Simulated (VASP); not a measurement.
# Rb3Ge4Br12 (a cell with a defect) in VASP: a series of runs, part 2 of 2

VASP 6.6.1.

## Step 4: Single point, PBE+D3(BJ)

INCAR reads:

```
SYSTEM = Rb3Ge4Br12
  PREC = Accurate
  ENCUT = 520
  EDIFF = 1E-6
  ISMEAR = -1
  SIGMA = 0.05
  LREAL = Auto
  LASPH = .True.
  NELM = 100
  ALGO = Normal
  ISIF = 2
  LWAVE = .False.
  LCHARG = .False.
  GGA = PE
  IVDW = 12
  NELECT = 168.0
  NBANDS = 98
```

KPOINTS reads:

```
Automatic mesh
0
Gamma
  1 1 1
  0 0 0
```

POSCAR reads:

```
Rb3Ge4Br12
1.0
   -6.2752220000     -7.6016960000      0.0000000000
    6.2752220000     -7.6016960000      0.0000000000
   -2.2651010000      0.0000000000      7.9938110000
Rb Ge Br
3 4 12
Direct
    0.9798871481      0.3116798916      0.6446737357
    0.4801979557      0.8016081044      0.6743717108
    0.5600541996      0.2075245092      0.3260772615
    0.0947010045      0.1366157964      0.0600964921
    0.9413430767      0.8183958026      0.9858626880
    0.6354081449      0.6200485321      0.0355900333
    0.3738447815      0.4003114068      0.9613187002
    0.7784138549      0.3859841953      0.1158521261
    0.1487748929      0.5638292418      0.9217505893
    0.8322065384      0.6979256847      0.7868337142
    0.9811571122      0.0453901214      0.2806296021
    0.0553459912      0.8702237764      0.7309780029
    0.1410695986      0.3379550822      0.2933644541
    0.3201064996      0.9556088145      0.0786358346
    0.6731077872      0.0798031421      0.8780542847
    0.3118879007      0.1931178243      0.6993910664
    0.3923280207      0.6086591274      0.2078608063
    0.5564745239      0.4563520875      0.7423993387
    0.7076312409      0.7905870514      0.2898617443
```

On the command line:

```console
$ cat potpaw_PBE.64/Rb_sv/POTCAR potpaw_PBE.64/Ge_d/POTCAR potpaw_PBE.64/Br/POTCAR > POTCAR
$ mpirun -np 1 vasp_gam > vasp.out
```

Wall time 94 s (1 thread of Intel Xeon 6975P-C (Granite Rapids), shared host); peak memory 0.74 GiB.

It converged, with:

| Property | Result |
| --- | --- |
| Free energy | -60.2486 eV |
| Largest force | 2.027 eV/Å |
| Band gap on the k mesh | 2.05 eV, direct |
| Dispersion energy per atom | -0.185 eV |

Forces in eV/Å, atoms in the order of the input:
```
Rb  -0.051  0.223  0.420
Rb   0.293 -0.265 -0.004
Rb  -0.030  0.228 -0.159
Ge  -0.461 -1.107 -0.218
Ge  -0.013 -0.339  0.612
Ge  -0.761 -0.283  0.821
Ge  -0.262  0.942 -0.126
Br   0.657 -0.334 -0.164
Br  -0.129  0.109 -0.135
Br   0.007  1.881 -0.755
Br   0.362  0.971  1.071
Br  -0.071 -1.701 -0.608
Br  -0.012 -0.275 -0.658
Br   0.209 -0.130 -0.235
Br   0.039  0.087  0.132
Br  -0.080 -0.108  0.040
Br   0.085  0.000  0.538
Br   0.008 -0.284 -0.381
Br   0.209  0.383 -0.192
```

Levels at points of the mesh, in eV from the valence-band top:
| k point | band 80 | band 81 | band 82 | band 83 | band 84 | band 85 | band 86 | band 87 | band 88 | band 89 |
| --- | --- | --- | --- | --- | --- | --- | --- | --- | --- | --- |
| (0.00, 0.00, 0.00) | -0.69 | -0.51 | -0.36 | -0.14 | 0.00 | 2.05 | 2.31 | 2.85 | 2.89 | 3.02 |

Caveat: the cell carries a net charge on a neutralising background, which shifts energy and pressure; the cell is charged against a uniform background, so pressure and absolute levels hang on convention. Expect the measured gap to be larger: semilocal functionals such as PBE lack the derivative discontinuity.

## Step 5: Molecular dynamics, PBE+D3(BJ)

INCAR reads:

```
PREC     = Accurate       # precision mode
ENCUT    = 520            # plane-wave cutoff, eV
EDIFF    = 1E-5           # SCF threshold, eV
ISMEAR   = -1             # smearing method
SIGMA    = 0.05           # smearing width, eV
LREAL    = Auto         
LASPH    = T              # aspherical terms in the spheres
NELM     = 100            # most SCF steps
ALGO     = Normal         # electronic algorithm
ISIF     = 2              # what is computed and relaxed
LWAVE    = F              # write WAVECAR
LCHARG   = F              # write CHGCAR
GGA      = PE             # functional
IVDW     = 12             # dispersion correction
NELECT   = 168.0        
IBRION   = 0              # ionic algorithm
NSW      = 40             # ionic steps
POTIM    = 3.0            # step
TEBEG    = 1800.0       
TEEND    = 1800.0       
ISYM     = 0            
NELMIN   = 4            
RANDOM_SEED= 762057 0 0   
MDALGO   = 1            
ANDERSEN_PROB= 0.0
```

KPOINTS reads:

```
regular mesh
0
Gamma
  1 1 1
```

POSCAR reads:

```
Rb3Ge4Br12
1.0
   -6.2752220000     -7.6016960000      0.0000000000
    6.2752220000     -7.6016960000      0.0000000000
   -2.2651010000      0.0000000000      7.9938110000
Rb Ge Br
3 4 12
Direct
    0.9637311000      0.2862689000      0.7055076000
    0.4637311000      0.7862689000      0.7055076000
    0.5362689000      0.2137311000      0.2944924000
    0.0929483000      0.1570517000      0.1125060000
    0.9070517000      0.8429483000      0.8874940000
    0.5929483000      0.6570517000      0.1125060000
    0.4070517000      0.3429483000      0.8874940000
    0.7921454000      0.4578546000      0.1291321000
    0.2078546000      0.5421454000      0.8708679000
    0.8437737000      0.6564809000      0.6804446000
    0.9064809000      0.0937737000      0.3195554000
    0.0935191000      0.9062263000      0.6804446000
    0.1562263000      0.3435191000      0.3195554000
    0.2921454000      0.9578546000      0.1291321000
    0.7078546000      0.0421454000      0.8708679000
    0.3437737000      0.1564809000      0.6804446000
    0.4064809000      0.5937737000      0.3195554000
    0.5935191000      0.4062263000      0.6804446000
    0.6562263000      0.8435191000      0.3195554000
```

Potentials or basis: VASP PAW PBE potentials, release 64 (Rb_sv, Ge_d, Br).

On the command line:

```console
$ cat potpaw_PBE.64/Rb_sv/POTCAR potpaw_PBE.64/Ge_d/POTCAR potpaw_PBE.64/Br/POTCAR > POTCAR
$ mpirun -np 1 vasp_gam > vasp.out
```

OUTCAR:

```text
PREC = Accurate
   ENCUT = 520
   EDIFF = 1E-5
   ISMEAR = -1
   LREAL = Auto
   LASPH = T
   NELM = 100
   ISIF = 2
   GGA = PE
   IVDW = 12
   NELECT = 168.0
   IBRION = 0
   NSW = 40
   POTIM = 3.0
   TEBEG = 1800.0
   ISYM = 0
   NELMIN = 4
 IVDW          = 12

 ion  position               nearest neighbor table
   1  0.964  0.286  0.706-   8 3.59  11 3.62  13 3.62  10 3.67  18 3.67  16 3.68  12 3.68   9 4.04
                            15 4.04   4 4.13
   2  0.464  0.786  0.706-  14 3.59  17 3.62  19 3.62  12 3.67  16 3.67  18 3.68  10 3.68   9 4.04
                            15 4.04   6 4.13
   3  0.536  0.214  0.294-  15 3.59  16 3.62  18 3.62  11 3.67  19 3.67  13 3.68  17 3.68  14 4.04
                             8 4.04   7 4.13
   4  0.093  0.157  0.113-  11 2.54  13 2.54  14 2.54   1 4.13
   5  0.907  0.843  0.887-  10 2.54  12 2.54  15 2.54
   6  0.593  0.657  0.113-  17 2.54  19 2.54   8 2.54   2 4.13
   7  0.407  0.343  0.887-  16 2.54  18 2.54   9 2.54   3 4.13
   8  0.792  0.458  0.129-   6 2.54   1 3.59   3 4.04
   9  0.208  0.542  0.871-   7 2.54   2 4.04   1 4.04
  10  0.844  0.656  0.680-   5 2.54   1 3.67   2 3.68
  11  0.906  0.094  0.320-   4 2.54   1 3.62   3 3.67
  12  0.094  0.906  0.680-   5 2.54   2 3.67   1 3.68
  13  0.156  0.344  0.320-   4 2.54   1 3.62   3 3.68
  14  0.292  0.958  0.129-   4 2.54   2 3.59   3 4.04
  15  0.708  0.042  0.871-   5 2.54   3 3.59   1 4.04   2 4.04
  16  0.344  0.156  0.680-   7 2.54   3 3.62   2 3.67   1 3.68
  17  0.406  0.594  0.320-   6 2.54   2 3.62   3 3.68
[... 352 lines left out ...]
  kinetic energy EKIN   =         4.075342
  kin. lattice  EKIN_LAT=         0.000000  (temperature 1751.56 K)
  nose potential ES     =         0.000000
  nose kinetic   EPS    =         0.000000
  ---------------------------------------------------
  total energy   ETOTAL =       -58.390910 eV

[... ionic steps 4 to 37 ...]

--------------------------------------- Ionic step       38  -------------------------------------------

 number of electron     167.9999993 magnetization

------------------------ aborting loop because EDIFF is reached ----------------------------------------
[... 129 lines left out ...]
--------------------------------------- Ionic step       40  -------------------------------------------

 number of electron     167.9999991 magnetization

 Free energy of the ion-electron system (eV)
  ---------------------------------------------------
  ext. energy  EPLUGINS =         0.00000000
  ---------------------------------------------------
  free energy    TOTEN  =       -56.67796598 eV

  energy without entropy =      -56.67796598  energy(sigma->0) =      -56.67796598

 E-fermi :   0.8143     XC(G=0):  -7.1374

 val. band max:       -0.3828478534   @ k =   0.0000   0.0000   0.0000
 cond. band min:       2.1522786603   @ k =   0.0000   0.0000   0.0000
 fundamental gap:      2.5351265138
 Fermi energy:         0.8143238828

 k-point     1 :       0.0000    0.0000    0.0000
  band No.  band energies     occupation
      1     -26.7588      2.00000
      2     -26.5993      2.00000
      3     -26.2726      2.00000
      4     -24.8800      2.00000
      5     -24.8676      2.00000
      6     -24.8529      2.00000
[... 88 lines left out ...]
     95       4.0867      0.00000
     96       4.3348      0.00000
 [bands above 96 left out]

------------------------ aborting loop because EDIFF is reached ----------------------------------------

 Edisp (eV)   -3.48884

 E8    (eV) :    -1.5305
[... 48 lines left out ...]
  ENERGY OF THE ELECTRON-ION-THERMOSTAT SYSTEM (eV)
  ---------------------------------------------------
% ion-electron   TOTEN  =       -60.166810  see above
  kinetic energy EKIN   =         1.779629
  kin. lattice  EKIN_LAT=         0.000000  (temperature  764.87 K)
  nose potential ES     =         0.000000
  nose kinetic   EPS    =         0.000000
  ---------------------------------------------------
  total energy   ETOTAL =       -58.387182 eV
```

Run time: 36 min. Hardware: 1 thread of Intel Xeon 6975P-C (Granite Rapids), shared host; peak memory 0.96 GiB.

Results:

- Dispersion energy per atom: -0.184 eV

Step by step:
| step | potential energy change (eV) | largest force (eV/Å) | pressure (GPa) | volume (Å³) | temperature (K) |
| --- | --- | --- | --- | --- | --- |
| 1 | 0.0000 | 0.5367 | 0.15 | 762.65 | 1796 |
| 2 | 0.0363 | 0.7572 | 0.05 | 762.65 | 1781 |
| 3 | 0.1041 | 1.0400 | -0.05 | 762.65 | 1752 |
| 4 | 0.1989 | 1.2845 | -0.03 | 762.65 | 1711 |
| 5 | 0.3158 | 1.4847 | -0.09 | 762.65 | 1661 |
| 6 | 0.4504 | 1.6536 | -0.13 | 762.65 | 1603 |
| 7 | 0.5976 | 1.7973 | -0.13 | 762.65 | 1540 |
| 8 | 0.7522 | 1.9136 | -0.17 | 762.65 | 1474 |
| 9 | 0.9086 | 2.0041 | -0.14 | 762.65 | 1407 |
| 10 | 1.0622 | 2.0714 | -0.16 | 762.65 | 1341 |
| 11 | 1.2083 | 2.1183 | -0.15 | 762.65 | 1278 |
| 12 | 1.3402 | 2.1466 | -0.13 | 762.65 | 1221 |
| 13 | 1.4606 | 2.1562 | -0.12 | 762.65 | 1169 |
| 14 | 1.5650 | 2.1497 | -0.11 | 762.65 | 1124 |
| 15 | 1.6533 | 2.1283 | -0.07 | 762.65 | 1086 |
| 16 | 1.7272 | 2.0930 | -0.05 | 762.65 | 1055 |
| 17 | 1.7876 | 2.0454 | -0.02 | 762.65 | 1029 |
| 18 | 1.8368 | 1.9864 | 0.01 | 762.65 | 1008 |
| 19 | 1.8776 | 1.9164 | 0.04 | 762.65 | 990 |
| 20 | 1.9123 | 1.8378 | 0.09 | 762.65 | 975 |
| 21 | 1.9457 | 1.7533 | 0.15 | 762.65 | 962 |
| 22 | 1.9747 | 1.6636 | 0.22 | 762.65 | 949 |
| 23 | 2.0036 | 1.5707 | 0.30 | 762.65 | 937 |
| 24 | 2.0335 | 1.4785 | 0.36 | 762.65 | 924 |
| 25 | 2.0653 | 1.3958 | 0.45 | 762.65 | 910 |
| 26 | 2.0995 | 1.3323 | 0.55 | 762.65 | 895 |
| 27 | 2.1361 | 1.2982 | 0.68 | 762.65 | 880 |
| 28 | 2.1757 | 1.3070 | 0.80 | 762.65 | 863 |
| 29 | 2.2182 | 1.3642 | 0.92 | 762.65 | 844 |
| 30 | 2.2627 | 1.4769 | 1.05 | 762.65 | 825 |
| 31 | 2.3081 | 1.6350 | 1.17 | 762.65 | 806 |
| 32 | 2.3523 | 1.8270 | 1.30 | 762.65 | 787 |
| 33 | 2.3934 | 2.0366 | 1.43 | 762.65 | 769 |
| 34 | 2.4284 | 2.2445 | 1.55 | 762.65 | 754 |
| 35 | 2.4544 | 2.4254 | 1.66 | 762.65 | 743 |
| 36 | 2.4688 | 2.5632 | 1.76 | 762.65 | 737 |
| 37 | 2.4700 | 2.6416 | 1.85 | 762.65 | 737 |
| 38 | 2.4577 | 2.6520 | 1.92 | 762.65 | 742 |
| 39 | 2.4342 | 2.5929 | 1.98 | 762.65 | 752 |
| 40 | 2.4035 | 2.4772 | 2.03 | 762.65 | 765 |

Caveat: the cell carries a net charge on a neutralising background, which shifts energy and pressure; the cell is charged against a uniform background, so pressure and absolute levels hang on convention.
